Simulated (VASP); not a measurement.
# Al2P3H3O9 (P6_3/m) in VASP: electric field gradients with r2SCAN

Aim: the electric field gradients of Al2P3H3O9 with r2SCAN.

Program: VASP 6.6.1. These are calculated values, not measurements. Logs are shortened: lines on timing, memory, paths and dates and some standing lists are left out, and cuts for length are marked.

**1. The cell of the first run**

It takes space group P6_3/m (No. 176, hexagonal). The conventional cell has a = 7.876 Å, b = 7.876 Å, c = 7.124 Å, α = 90.00°, β = 90.00°, γ = 120.00°. Al (site symmetry 3) has 6 O at 1.83 to 1.98 Å within 2.4 Å. Within 1.9 Å of H (site symmetry m) lie 1 P at 1.40 Å. Within 1.9 Å of P (site symmetry m) lie 1 H at 1.40 Å and 3 O at 1.52 to 1.56 Å. Within 2.1 Å of O (site symmetry m) lie 1 P at 1.56 Å and 2 Al at 1.98 Å. O (site symmetry 1) has 1 P at 1.52 Å and 1 Al at 1.83 Å within 2.0 Å.

**2. Electric field gradients, r2SCAN**

POSCAR reads:

```
Al2P3H3O9
1.0
    7.8762000000      0.0000000000      0.0000000000
   -3.9381000000      6.8209892853      0.0000000000
    0.0000000000      0.0000000000      7.1237000000
Al H P O
4 6 6 18
Direct
    0.3333333333      0.6666666667      0.0548627875
    0.6666666667      0.3333333333      0.5548627875
    0.6666666667      0.3333333333      0.9451372125
    0.3333333333      0.6666666667      0.4451372125
    0.0174425392      0.8435906329      0.2500000000
    0.1738519063      0.0174425392      0.7500000000
    0.1564093671      0.1738519063      0.2500000000
    0.9825574608      0.1564093671      0.7500000000
    0.8261480937      0.9825574608      0.2500000000
    0.8435906329      0.8261480937      0.7500000000
    0.9497647768      0.6416043903      0.2500000000
    0.3081603865      0.9497647768      0.7500000000
    0.3583956097      0.3081603865      0.2500000000
    0.0502352232      0.3583956097      0.7500000000
    0.6918396135      0.0502352232      0.2500000000
    0.6416043903      0.6918396135      0.7500000000
    0.1349665560      0.6171531664      0.2500000000
    0.5178133896      0.1349665560      0.7500000000
    0.3828468336      0.5178133896      0.2500000000
    0.8650334440      0.3828468336      0.7500000000
    0.4821866104      0.8650334440      0.2500000000
    0.6171531664      0.4821866104      0.7500000000
    0.8324283249      0.5603427655      0.0699967086
    0.2720855594      0.8324283249      0.5699967086
    0.4396572345      0.2720855594      0.0699967086
    0.1675716751      0.4396572345      0.5699967086
    0.7279144406      0.1675716751      0.0699967086
    0.5603427655      0.7279144406      0.5699967086
    0.1675716751      0.4396572345      0.9300032914
    0.7279144406      0.1675716751      0.4300032914
    0.5603427655      0.7279144406      0.9300032914
    0.8324283249      0.5603427655      0.4300032914
    0.2720855594      0.8324283249      0.9300032914
    0.4396572345      0.2720855594      0.4300032914
```

INCAR.step1 reads:

```
ALGO = Normal
EDIFF = 1E-4
ENCUT = 520
GGA = PE
ISMEAR = -1
LASPH = True
LCHARG = False
LREAL = Auto
LWAVE = True
NBANDS = 101
NELM = 100
PREC = Accurate
SIGMA = 0.02
```

INCAR.step2 reads:

```
ALGO = Normal
EDIFF = 1E-8
ENCUT = 520
ISIF = 2
ISMEAR = -1
ISTART = 1
LASPH = True
LCHARG = False
LEFG = True
LMIXTAU = True
LREAL = Auto
LWAVE = False
METAGGA = R2SCAN
NBANDS = 101
NELM = 100
PREC = Accurate
SIGMA = 0.02
```

KPOINTS reads:

```
k-points
0
Gamma
  3 3 3
```

Potentials or basis: VASP PAW PBE potentials, release 64 (Al, H, P, O).

Launch:

```console
cat potpaw_PBE.64/Al/POTCAR potpaw_PBE.64/H/POTCAR potpaw_PBE.64/P/POTCAR potpaw_PBE.64/O/POTCAR > POTCAR
cp INCAR.step1 INCAR
mpirun -np 1 vasp_std > vasp.out
cp INCAR.step2 INCAR
mpirun -np 1 vasp_std > vasp.out
```

OUTCAR:

```text
EDIFF = 1E-8
   ENCUT = 520
   ISIF = 2
   ISMEAR = -1
   ISTART = 1
   LASPH = True
   LREAL = Auto
   METAGGA = R2SCAN
   NELM = 100
   PREC = Accurate

 ion  position               nearest neighbor table
   1  0.333  0.667  0.055-  33 1.83  29 1.83  31 1.83  17 1.98  21 1.98  19 1.98   4 2.78
   2  0.667  0.333  0.555-  30 1.83  32 1.83  34 1.83  20 1.98  18 1.98  22 1.98   3 2.78
   3  0.667  0.333  0.945-  27 1.83  23 1.83  25 1.83  20 1.98  18 1.98  22 1.98   2 2.78
   4  0.333  0.667  0.445-  24 1.83  26 1.83  28 1.83  17 1.98  21 1.98  19 1.98   1 2.78
   5  0.017  0.844  0.250-  11 1.40
   6  0.174  0.017  0.750-  12 1.40
   7  0.156  0.174  0.250-  13 1.40
   8  0.983  0.156  0.750-  14 1.40
   9  0.826  0.983  0.250-  15 1.40
  10  0.844  0.826  0.750-  16 1.40
  11  0.950  0.642  0.250-   5 1.40  23 1.52  32 1.52  17 1.56
  12  0.308  0.950  0.750-   6 1.40  24 1.52  33 1.52  18 1.56
  13  0.358  0.308  0.250-   7 1.40  25 1.52  34 1.52  19 1.56
  14  0.050  0.358  0.750-   8 1.40  26 1.52  29 1.52  20 1.56
  15  0.692  0.050  0.250-   9 1.40  27 1.52  30 1.52  21 1.56
  16  0.642  0.692  0.750-  10 1.40  28 1.52  31 1.52  22 1.56
  17  0.135  0.617  0.250-  11 1.56   4 1.98   1 1.98
  18  0.518  0.135  0.750-  12 1.56   3 1.98   2 1.98
  19  0.383  0.518  0.250-  13 1.56   4 1.98   1 1.98
  20  0.865  0.383  0.750-  14 1.56   3 1.98   2 1.98
  21  0.482  0.865  0.250-  15 1.56   4 1.98   1 1.98
  22  0.617  0.482  0.750-  16 1.56   3 1.98   2 1.98
  23  0.832  0.560  0.070-  11 1.52   3 1.83
  24  0.272  0.832  0.570-  12 1.52   4 1.83
  25  0.440  0.272  0.070-  13 1.52   3 1.83
  26  0.168  0.440  0.570-  14 1.52   4 1.83
  27  0.728  0.168  0.070-  15 1.52   3 1.83
  28  0.560  0.728  0.570-  16 1.52   4 1.83
  29  0.168  0.440  0.930-  14 1.52   1 1.83
  30  0.728  0.168  0.430-  15 1.52   2 1.83
  31  0.560  0.728  0.930-  16 1.52   1 1.83
  32  0.832  0.560  0.430-  11 1.52   2 1.83
  33  0.272  0.832  0.930-  12 1.52   1 1.83
  34  0.440  0.272  0.430-  13 1.52   2 1.83

  LATTYP: Found a hexagonal cell.
 ALAT       =     7.8762000000
 C/A-ratio  =     0.9044590031

  Lattice vectors:

 A1 = (   7.8762000000,   0.0000000000,   0.0000000000)
[... 788 lines left out ...]
 [bands above 90 left out]

------------------------ aborting loop because EDIFF is reached ----------------------------------------

  FORCE on cell =-STRESS in cart. coord.  units (eV):
  Direction    XX          YY          ZZ          XY          YZ          ZX
  --------------------------------------------------------------------------------------
  -------------------------------------------------------------------------------------
  Total      -10.0919061    -10.0919061    -11.7862142      0.0000031      0.0000000     -0.0000000
  in kB      -42.2487691    -42.2487691    -49.3418226      0.0000131      0.0000000     -0.0000000
  external PRESSURE =     -44.6131203 kB  Pullay stress =       0.0000000 kB

 VOLUME and BASIS-vectors are now :
 -----------------------------------------------------------------------------
  energy-cutoff  :      520.00
  volume of cell :      382.71
      direct lattice vectors                 reciprocal lattice vectors
     7.876200000  0.000000000  0.000000000     0.126964780  0.073303150  0.000000000
    -3.938100000  6.820989285  0.000000000     0.000000000  0.146606300  0.000000000
     0.000000000  0.000000000  7.123700000     0.000000000  0.000000000  0.140376490

 POSITION                                       TOTAL-FORCE (eV/Angst)
 -----------------------------------------------------------------------------------
     -0.00000      4.54733      0.39083        -0.000000      0.000000      0.082508
      3.93810      2.27366      3.95268        -0.000000      0.000000      0.082508
      3.93810      2.27366      6.73287        -0.000000      0.000000     -0.082508
     -0.00000      4.54733      3.17102        -0.000000      0.000000     -0.082508
     -3.18476      5.75412      1.78093         0.099136     -0.339534      0.000000
      1.30060      0.11898      5.34278         0.343613     -0.083913      0.000000
[... 26 lines left out ...]
     -1.13519      5.67798      6.62506         0.116973      0.213500     -0.539806
      2.39133      1.85589      3.06321        -0.126410      0.208052     -0.539806
 -----------------------------------------------------------------------------------
    total drift:                               -0.000003      0.000002     -0.000000

  FREE ENERGIE OF THE ION-ELECTRON SYSTEM (eV)
  ---------------------------------------------------
  free  energy   TOTEN  =      -285.9893348332 eV

  energy  without entropy=     -285.9893348332  energy(sigma->0) =     -285.98933483

 Electric field gradients (V/A^2)
---------------------------------------------------------------------
 ion       V_xx      V_yy      V_zz      V_xy      V_xz      V_yz
---------------------------------------------------------------------
   1      -0.796    -0.796     1.592     0.000     0.000     0.000
   2      -0.796    -0.796     1.592     0.000    -0.000    -0.000
   3      -0.796    -0.796     1.592     0.000     0.000     0.000
   4      -0.796    -0.796     1.592     0.000    -0.000    -0.000
   5      -7.395    15.798    -8.403    -4.752    -0.000    -0.000
   6      14.115    -5.712    -8.403    -7.665     0.000     0.000
[... 26 lines left out ...]
  33     -35.031    -7.081    42.113   -23.833    18.087   -68.718
  34       6.571   -48.684    42.113    -0.188    68.555   -18.695
---------------------------------------------------------------------

 Electric field gradients after diagonalization (V/A^2)
 (convention: |V_zz| > |V_xx| > |V_yy|)
----------------------------------------------------------------------
 ion       V_xx      V_yy      V_zz     asymmetry (V_yy - V_xx)/ V_zz
----------------------------------------------------------------------
   1      -0.796    -0.796     1.592       0.000
   2      -0.796    -0.796     1.592       0.000
   3      -0.796    -0.796     1.592       0.000
   4      -0.796    -0.796     1.592       0.000
   5      -8.403    -8.331    16.734       0.004
   6      -8.403    -8.330    16.733       0.004
[... 26 lines left out ...]
  33     -59.738   -36.962    96.699       0.236
  34     -59.736   -36.964    96.700       0.235
----------------------------------------------------------------------

           NMR quadrupolar parameters

 Cq : quadrupolar parameter    Cq=e*Q*V_zz/h
 eta: asymmetry parameters     (V_yy - V_xx)/ V_zz
 Q  : nuclear electric quadrupole moment in mb (millibarn)
----------------------------------------------------------------------
 ion       Cq(MHz)       eta       Q (mb)
----------------------------------------------------------------------
   1       0.004       0.000       1.000
   2       0.004       0.000       1.000
   3       0.004       0.000       1.000
   4       0.004       0.000       1.000
   5       0.040       0.004       1.000
   6       0.040       0.004       1.000
[... 26 lines left out ...]
  33       0.234       0.236       1.000
  34       0.234       0.235       1.000
----------------------------------------------------------------------
```

OUTCAR.step1:

```text
EDIFF = 1E-4
   ENCUT = 520
   GGA = PE
   ISMEAR = -1
   LASPH = True
   LREAL = Auto
   NELM = 100
[... 860 lines left out ...]
     -3.18476      5.75412      1.78093         0.010051     -0.043295      0.000000
      1.30060      0.11898      5.34278         0.042520     -0.012944      0.000000
[... 26 lines left out ...]
     -1.13519      5.67798      6.62506         0.012942      0.037156     -0.080965
      2.39133      1.85589      3.06321        -0.025707      0.029786     -0.080965
 -----------------------------------------------------------------------------------
    total drift:                               -0.000003      0.000002     -0.000000

  FREE ENERGIE OF THE ION-ELECTRON SYSTEM (eV)
  ---------------------------------------------------
  free  energy   TOTEN  =      -226.6212323860 eV

  energy  without entropy=     -226.6212323859  energy(sigma->0) =     -226.62123239
```

Run time: 50 min. Hardware: 1 thread of Intel Xeon Platinum 8259CL at 2.50GHz (Skylake/Cascade Lake), shared host; peak memory 0.58 GiB.

Results:

| Item | Value |
| --- | --- |
| Free energy | -285.9893 eV |
| Pressure | -4.5 GPa |
| Largest force | 0.592 eV/Å |
| Band gap on the k mesh | 7.03 eV |
| Largest electric field gradient by atom | Al +1.6; H +16.7; P -28.6; O +98.0, +96.7 (each value once) V/Å² |

Forces in eV/Å, atoms in the order of the input:
```
Al   0.000  0.000  0.083
Al   0.000  0.000  0.083
Al   0.000  0.000 -0.083
Al   0.000  0.000 -0.083
H    0.099 -0.340  0.000
H    0.344 -0.084  0.000
H    0.244  0.256  0.000
H   -0.099  0.340  0.000
H   -0.344  0.084  0.000
H   -0.244 -0.256  0.000
P    0.080 -0.218  0.000
P    0.229 -0.039  0.000
P    0.149  0.179  0.000
P   -0.080  0.218  0.000
P   -0.229  0.039  0.000
P   -0.149 -0.179  0.000
O   -0.476  0.121  0.000
O   -0.343 -0.351  0.000
O    0.133 -0.473  0.000
O    0.476 -0.121  0.000
O    0.343  0.351  0.000
O   -0.133  0.473  0.000
O    0.243  0.005  0.540
O    0.117  0.213  0.540
O   -0.126  0.208  0.540
O   -0.243 -0.005  0.540
O   -0.117 -0.213  0.540
O    0.126 -0.208  0.540
O   -0.243 -0.005 -0.540
O   -0.117 -0.213 -0.540
O    0.126 -0.208 -0.540
O    0.243  0.005 -0.540
O    0.117  0.213 -0.540
O   -0.126  0.208 -0.540
```

Stress tensor (GPa, compression positive):
```
-4.22  0.00  0.00
 0.00 -4.22  0.00
 0.00  0.00 -4.93
```

Levels at points of the mesh, in eV from the valence-band top:
```tsv
k point	band 75	band 76	band 77	band 78	band 79	band 80	band 81	band 82
(0.00, 0.00, 0.00)	-0.38	-0.17	-0.17	0.00	7.03	7.49	8.14	8.24
```

Electric field gradients, principal values (V/Å²):
```csv
atom,least,middle,greatest (by size)
1 Al,-0.796,-0.796,1.592
2 Al,-0.796,-0.796,1.592
3 Al,-0.796,-0.796,1.592
4 Al,-0.796,-0.796,1.592
5 H,-8.331,-8.403,16.734
6 H,-8.330,-8.403,16.733
7 H,-8.331,-8.403,16.734
8 H,-8.331,-8.403,16.734
9 H,-8.330,-8.403,16.733
10 H,-8.331,-8.403,16.734
11 P,4.195,24.375,-28.570
12 P,4.195,24.376,-28.571
13 P,4.195,24.375,-28.571
14 P,4.195,24.375,-28.570
15 P,4.195,24.376,-28.571
16 P,4.195,24.375,-28.571
17 O,-25.103,-72.917,98.020
18 O,-25.103,-72.915,98.019
19 O,-25.103,-72.916,98.020
20 O,-25.103,-72.917,98.020
21 O,-25.103,-72.915,98.019
22 O,-25.103,-72.916,98.020
23 O,-36.962,-59.736,96.699
24 O,-36.962,-59.738,96.699
25 O,-36.964,-59.736,96.700
26 O,-36.962,-59.736,96.699
27 O,-36.962,-59.738,96.699
28 O,-36.964,-59.736,96.700
29 O,-36.962,-59.736,96.699
30 O,-36.962,-59.738,96.699
31 O,-36.964,-59.736,96.700
32 O,-36.962,-59.736,96.699
33 O,-36.962,-59.738,96.699
34 O,-36.964,-59.736,96.700
```

Caveat: the cell stands under tension; without QUAD_EFG the Cq values of the log hold for a quadrupole moment of 1 mb, not for the nuclei; the PAW data sets were made with another functional, which shifts forces and pressure a little. A k mesh can miss the band edges.
